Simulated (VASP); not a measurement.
# Au3N in VASP: a series of runs

The runs below take Au3N through single point, with PBE.

All numbers are computed with VASP 6.6.1; they aren't measurements. Logs are shortened: lines on timing, memory, paths and dates and some standing lists are left out, and cuts for length are marked.

### 1 The cell of the first run

The cell holds a slab with vacuum, 4 atoms: a = 2.940 Å, b = 2.940 Å, c = 21.113 Å, α = 90.00°, β = 90.00°, γ = 90.00°.

### 2 Single point, PBE (N at 0/6 of the diagonal of the surface cell, 2.63 Å above the top plane)

The input, INCAR:

```
SYSTEM = Au3N
  ALGO = Normal
  DIPOL = 0.5 0.5 0.342
  EDIFF = 1E-7
  ENCUT = 520
  GGA = PE
  IDIPOL = 3
  ISIF = 2
  ISMEAR = 0
  LASPH = .True.
  LCHARG = .True.
  LDIPOL = .True.
  LELF = .True.
  LREAL = .False.
  LVACPOTAV = .True.
  LVHAR = .True.
  LWAVE = .False.
  NBANDS = 27
  NELM = 100
  PREC = Accurate
  SIGMA = 0.1
```

The input, KPOINTS:

```
k-points
0
Gamma
  9 9 1
  0 0 0
```

The input, POSCAR:

```
Au3N
1.0
    2.9402049745      0.0000000000      0.0000000000
    0.0000000000      2.9402049745      0.0000000000
    0.0000000000      0.0000000000     21.1129242200
Au N
3 1
Direct
    0.5000000000      0.5000000000      0.1894574128
    0.0000000000      0.0000000000      0.2868609530
    0.5000000000      0.5000000000      0.3842634083
    0.5000000000      0.5000000000      0.5088316572
```

Potentials or basis: VASP PAW PBE potentials, release 64 (Au, N).

Command:

```console
$ cat potpaw_PBE.64/Au/POTCAR potpaw_PBE.64/N/POTCAR > POTCAR
$ mpirun -np 1 vasp_std > vasp.out
```

OUTCAR:

```text
SYSTEM = Au3N
   EDIFF = 1E-7
   ENCUT = 520
   GGA = PE
   ISIF = 2
   ISMEAR = 0
   LASPH = .True.
   LREAL = .False.
   NELM = 100
   PREC = Accurate

 ion  position               nearest neighbor table
   1  0.500  0.500  0.189-   2 2.92   2 2.92   2 2.92   2 2.92
   2  0.000  0.000  0.287-   3 2.92   3 2.92   3 2.92   3 2.92   1 2.92   1 2.92   1 2.92   1 2.92

   3  0.500  0.500  0.384-   4 2.63   2 2.92   2 2.92   2 2.92   2 2.92
   4  0.500  0.500  0.509-   3 2.63

  LATTYP: Found a simple tetragonal cell.
 ALAT       =     2.9402049745
 C/A-ratio  =     7.1807661041

  Lattice vectors:

 A1 = (   2.9402049745,   0.0000000000,   0.0000000000)
 A2 = (   0.0000000000,   2.9402049745,   0.0000000000)
 A3 = (   0.0000000000,   0.0000000000,  21.1129242200)

Analysis of symmetry for initial positions (statically):
=====================================================================
 Subroutine PRICEL returns:
 Original cell was already a primitive cell.

 Routine SETGRP: Setting up the symmetry group for a
 simple tetragonal supercell.

 Subroutine GETGRP returns: Found  8 space group operations
 (whereof  8 operations were pure point group operations)
 out of a pool of 16 trial point group operations.

The static configuration has the point symmetry C_4v.

Analysis of symmetry for dynamics (positions and initial velocities):
=====================================================================
 Subroutine PRICEL returns:
 Original cell was already a primitive cell.

 Routine SETGRP: Setting up the symmetry group for a
 simple tetragonal supercell.

 Subroutine GETGRP returns: Found  8 space group operations
 (whereof  8 operations were pure point group operations)
 out of a pool of 16 trial point group operations.

The dynamic configuration has the point symmetry C_4v.

 Subroutine INISYM returns: Found  8 space group operations
 (whereof  8 operations are pure point group operations),
 and found     1 'primitive' translations

----------------------------------------------------------------------------------------

                                     Primitive cell

  volume of cell :     182.5171

  direct lattice vectors                    reciprocal lattice vectors
     2.940204974  0.000000000  0.000000000     0.340112342  0.000000000  0.000000000
     0.000000000  2.940204974  0.000000000     0.000000000  0.340112342  0.000000000
     0.000000000  0.000000000 21.112924220     0.000000000  0.000000000  0.047364353

  length of vectors
     2.940204974  2.940204974 21.112924220     0.340112342  0.340112342  0.047364353

  position of ions in fractional coordinates (direct lattice)
     0.500000000  0.500000000  0.189457413
     0.000000000  0.000000000  0.286860953
     0.500000000  0.500000000  0.384263408
     0.500000000  0.500000000  0.508831657

  ion indices of the primitive-cell ions
   primitive index   ion index
                 1           1
                 2           2
                 3           3
                 4           4

----------------------------------------------------------------------------------------

 KPOINTS: k-points

Automatic generation of k-mesh.
 Grid dimensions read from file:
 generate k-points for:    9    9    1

 Generating k-lattice:

  Cartesian coordinates                     Fractional coordinates (reciprocal lattice)
     0.037790260  0.000000000  0.000000000     0.111111111  0.000000000  0.000000000
     0.000000000  0.037790260  0.000000000     0.000000000  0.111111111  0.000000000
     0.000000000  0.000000000  0.047364353     0.000000000  0.000000000  1.000000000

  Length of vectors
     0.037790260  0.037790260  0.047364353

  Shift w.r.t. Gamma in fractional coordinates (k-lattice)
     0.000000000  0.000000000  0.000000000

 Subroutine IBZKPT returns following result:
 ===========================================

 Found     15 irreducible k-points:

 Following reciprocal coordinates:
            Coordinates               Weight
  0.000000  0.000000  0.000000      1.000000
  0.111111  0.000000  0.000000      4.000000
  0.222222  0.000000  0.000000      4.000000
  0.333333  0.000000  0.000000      4.000000
  0.444444  0.000000  0.000000      4.000000
  0.111111  0.111111  0.000000      4.000000
  0.222222  0.111111  0.000000      8.000000
  0.333333  0.111111  0.000000      8.000000
  0.444444  0.111111  0.000000      8.000000
  0.222222  0.222222  0.000000      4.000000
  0.333333  0.222222  0.000000      8.000000
  0.444444  0.222222  0.000000      8.000000
  0.333333  0.333333  0.000000      4.000000
  0.444444  0.333333  0.000000      8.000000
  0.444444  0.444444  0.000000      4.000000
   k-points           NKPTS =     15   k-points in BZ     NKDIM =     15   number of bands    NBANDS=     27
   number of dos      NEDOS =    301   number of ions     NIONS =      4
   total plane-waves  NPLWV =  92160
   dimension x,y,z NGX =    24 NGY =   24 NGZ =  160
   dimension x,y,z NGXF=    48 NGYF=   48 NGZF=  320
   ions per type =               3   1
   NGX,Y,Z   is equivalent  to a cutoff of  13.57, 13.57, 12.60 a.u.
   NGXF,Y,Z  is equivalent  to a cutoff of  27.14, 27.14, 25.20 a.u.
 SYSTEM =  Au3N
   PREC   = accura    normal or accurate (medium, high low for compatibility)
   ISTART =      0    job   : 0-new  1-cont  2-samecut
   ICHARG =      2    charge: 1-file 2-atom 10-const
   ISPIN  =      1    spin polarized calculation?
   LNONCOLLINEAR =      F non collinear calculations
   LSORBIT =      F    spin-orbit coupling
   LASPH  =      T    aspherical Exc in radial PAW
   ENCUT  =  520.0 eV  38.22 Ry    6.18 a.u.   5.47  5.47 39.26*2*pi/ulx,y,z
   NELM   =    100;   NELMIN=  2; NELMDL= -5     # of ELM steps
   EDIFF  = 0.1E-06   stopping-criterion for ELM
   LREAL  =      F    real-space projection
   EDIFFG = 0.1E-05   stopping-criterion for IOM
   NSW    =      0    number of steps for IOM
   IBRION =     -1    ionic relax: 0-MD 1-quasi-New 2-CG
   NFREE  =      0    steps in history (QN), initial steepest desc. (CG)
   ISIF   =      2    stress and relaxation
   ISYM   =      2    0-nonsym 1-usesym 2-fastsym
   POTIM  = 0.5000    time-step for ionic-motion
   TEBEG  =    0.0;   TEEND  =   0.0 temperature during run
   PSTRESS=    0.0 pullay stress
   NELECT =      38.0000    total number of electrons
   NUPDOWN=      -1.0000    fix difference up-down
   EMIN   =  10.00;   EMAX   =-10.00  energy-range for DOS
   EFERMI =   0.00;   METHOD = LEGACY
   ISMEAR =     0;   SIGMA  =   0.10  broadening in eV -4-tet -1-fermi 0-gaus
   EFERMI_NEDOS =   21; number of points for ismear=-14 and -15
   IALGO  =     38    algorithm
   IMIX   =      4    mixing-type and parameters
     AMIX     =   0.40;   BMIX     =  1.00
     AMIX_MAG =   1.60;   BMIX_MAG =  1.00
  volume/ion in A,a.u.               =      45.63       307.92
  Fermi-wavevector in a.u.,A,eV,Ry     =   0.970290  1.833582 12.809374  0.941462
  Thomas-Fermi vector in A             =   2.100413
   LORBIT       =      0    0 simple, 1 ext, 2 COOP (PROOUT), +10 PAW based schemes
   GGA     = PE    functional components
   LHFCALC =     F    Hartree Fock is set to
   AEXX    =    0.0000 exact exchange contribution
   IVDW    =     0    specifies the selected vdW correction
   LEPSILON=     F    determine dielectric tensor
   LRPA    =     F    only Hartree local field effects (RPA)
 non-spin polarized calculation
 Gauss-broadening in eV      SIGMA  =   0.10
  energy-cutoff  :      520.00
  volume of cell :      182.52
 maximum number of plane-waves:      4953
 NGX is ok and might be reduce to    24
   NGX = 11   NGY = 11   NGZ = 79

 dipolmoment           0.000000      0.000000     -0.000022 electrons x Angstroem

 number of electron      37.9999994 magnetization

 dipolmoment           0.000000      0.000000      0.123641 electrons x Angstroem

 Free energy of the ion-electron system (eV)
  ---------------------------------------------------
  ext. energy  EPLUGINS =         0.00000000
  ---------------------------------------------------
  free energy    TOTEN  =       -11.24978992 eV

  energy without entropy =      -11.22945273  energy(sigma->0) =      -11.23962133

 E-fermi :  -1.6424     XC(G=0):  -5.2236

 val. band max:       -1.6595061069   @ k =   0.2222   0.1111   0.0000
 cond. band min:      -1.6225951077   @ k =   0.4444   0.2222   0.0000
 fundamental gap:      0.0369109992
 Fermi energy:        -1.6424275482

 k-point     1 :       0.0000    0.0000    0.0000
  band No.  band energies     occupation
      1     -13.9234      2.00000
      2      -9.8272      2.00000
      3      -7.6857      2.00000
      4      -7.5480      2.00000
      5      -7.3743      2.00000
      6      -6.4468      2.00000
[... 19 lines left out ...]
     26       5.8298      0.00000
     27       7.4994      0.00000

 k-point     2 :       0.1111    0.0000    0.0000
  band No.  band energies     occupation
      1     -13.8609      2.00000
      2      -9.5759      2.00000
      3      -7.5081      2.00000
      4      -7.3977      2.00000
      5      -7.2074      2.00000
      6      -6.3363      2.00000
[... 19 lines left out ...]
     26       6.0239      0.00000
     27       7.3847      0.00000

 k-point     3 :       0.2222    0.0000    0.0000
  band No.  band energies     occupation
      1     -13.6957      2.00000
      2      -8.9168      2.00000
      3      -7.3258      2.00000
      4      -7.1812      2.00000
      5      -6.6389      2.00000
      6      -5.8113      2.00000
[... 324 lines left out ...]
      1     -12.9827      2.00000
      2      -7.2570      2.00000
      3      -7.1031      2.00000
      4      -6.9868      2.00000
      5      -6.9057      2.00000
      6      -6.0524      2.00000
[... 19 lines left out ...]
     26       6.9728      0.00000
     27       7.5062      0.00000

 k-point    15 :       0.4444    0.4444    0.0000
  band No.  band energies     occupation
      1     -12.8627      2.00000
      2      -7.5212      2.00000
      3      -7.1414      2.00000
      4      -7.1364      2.00000
      5      -7.1324      2.00000
      6      -6.3346      2.00000
[... 19 lines left out ...]
     26       5.3857      0.00000
     27       6.5410      0.00000

------------------------ aborting loop because EDIFF is reached ----------------------------------------

  FORCE on cell =-STRESS in cart. coord.  units (eV):
  Direction    XX          YY          ZZ          XY          YZ          ZX
  --------------------------------------------------------------------------------------
  -------------------------------------------------------------------------------------
  Total       -4.1124273     -4.1124273     -4.8781194      0.0000000      0.0000000     -0.0000000
  in kB      -36.0998344    -36.0998344    -42.8212565      0.0000000      0.0000000     -0.0000000
  external PRESSURE =     -38.3403084 kB  Pullay stress =       0.0000000 kB

 VOLUME and BASIS-vectors are now :
 -----------------------------------------------------------------------------
  energy-cutoff  :      520.00
  volume of cell :      182.52
      direct lattice vectors                 reciprocal lattice vectors
     2.940204974  0.000000000  0.000000000     0.340112342  0.000000000  0.000000000
     0.000000000  2.940204974  0.000000000     0.000000000  0.340112342  0.000000000
     0.000000000  0.000000000 21.112924220     0.000000000  0.000000000  0.047364353

 POSITION                                       TOTAL-FORCE (eV/Angst)
 -----------------------------------------------------------------------------------
      1.47010      1.47010      4.00000         0.000000     -0.000000      0.093298
      0.00000      0.00000      6.05647        -0.000000      0.000000     -0.060582
      1.47010      1.47010      8.11292         0.000000      0.000000      1.703754
      1.47010      1.47010     10.74292         0.000000      0.000000     -1.736469
 -----------------------------------------------------------------------------------
    total drift:                                0.000000     -0.000000     -0.000214

  FREE ENERGIE OF THE ION-ELECTRON SYSTEM (eV)
  ---------------------------------------------------
  free  energy   TOTEN  =       -11.2497899224 eV

  energy  without entropy=      -11.2294527347  energy(sigma->0) =      -11.23962133

 vacuum level on the upper side and lower side of the slab         6.040         3.453
```

It took 2 min on 1 thread of Intel Xeon Platinum 8488C (Sapphire Rapids), shared host; peak memory 0.3 GiB.

Results:

| Item | Value |
| --- | --- |
| Free energy | -11.2498 eV |
| Largest force | 1.736 eV/Å |
| Band gap on the k mesh | none (metal or under the smearing width) |
| Work function of the upper face | 7.68 eV |
| Work function of the lower face | 5.10 eV |

Forces in eV/Å, atoms in the order of the input:
```
Au   0.000  0.000  0.093
Au   0.000  0.000 -0.061
Au   0.000  0.000  1.704
N    0.000  0.000 -1.736
```

Levels at points of the mesh, in eV from the Fermi level:
```csv
k point,band 16,band 17,band 18,band 19,band 20,band 21,band 22,band 23
"(0.00, 0.00, 0.00)",-1.67,-1.65,-1.65,-1.46,0.47,0.96,0.96,3.27
```

Spin-orbit coupling is left out, which matters for the levels of Au.

### 3 Single point, PBE (N at 3/6 of the diagonal of the surface cell, 2.63 Å above the top plane)

The input, INCAR:

```
SYSTEM = Au3N
ALGO = Normal ; DIPOL = 0.5 0.5 0.342
EDIFF = 1E-6 ; ENCUT = 520
GGA = PE ; IDIPOL = 3
ISIF = 2 ; ISMEAR = 0
LASPH = .TRUE. ; LCHARG = .FALSE.
LDIPOL = .TRUE. ; LREAL = .FALSE.
LWAVE = .FALSE. ; NBANDS = 27
NELM = 60 ; PREC = Accurate
SIGMA = 0.1
```

The input, KPOINTS:

```
k-points
0
G
  9 9 1
  0 0 0
```

POSCAR: that of step 2 with these lines changed.

```diff
@@ -11,2 +11,2 @@
     0.5000000000      0.5000000000      0.3842634083
-    0.5000000000      0.5000000000      0.5088316572
+    1.0000000000      1.0000000000      0.5088316572
```

Potentials or basis: VASP PAW PBE potentials, release 64 (Au, N).

Command:

```console
$ cat potpaw_PBE.64/Au/POTCAR potpaw_PBE.64/N/POTCAR > POTCAR
$ mpirun -np 1 vasp_std > vasp.out
```

It took 2.3 min on 1 thread of Intel Xeon Platinum 8488C (Sapphire Rapids), shared host; peak memory 0.31 GiB.

It converged, with:

```yaml
Free_energy: -10.8480 eV
Largest_force: 0.930 eV/Å
Band_gap_on_the_k_mesh: none (metal or under the smearing width)
```

Forces on the atoms (eV/Å):
```
Au   0.000  0.000  0.102
Au   0.000  0.000  0.027
Au   0.000  0.000  0.800
N    0.000  0.000 -0.930
```

Levels at points of the mesh, in eV from the Fermi level:
```
           k point  band 17  band 18  band 19  band 20  band 21  band 22
(0.00, 0.00, 0.00)    -1.60    -1.60    -1.37     0.23     0.95     0.95
```
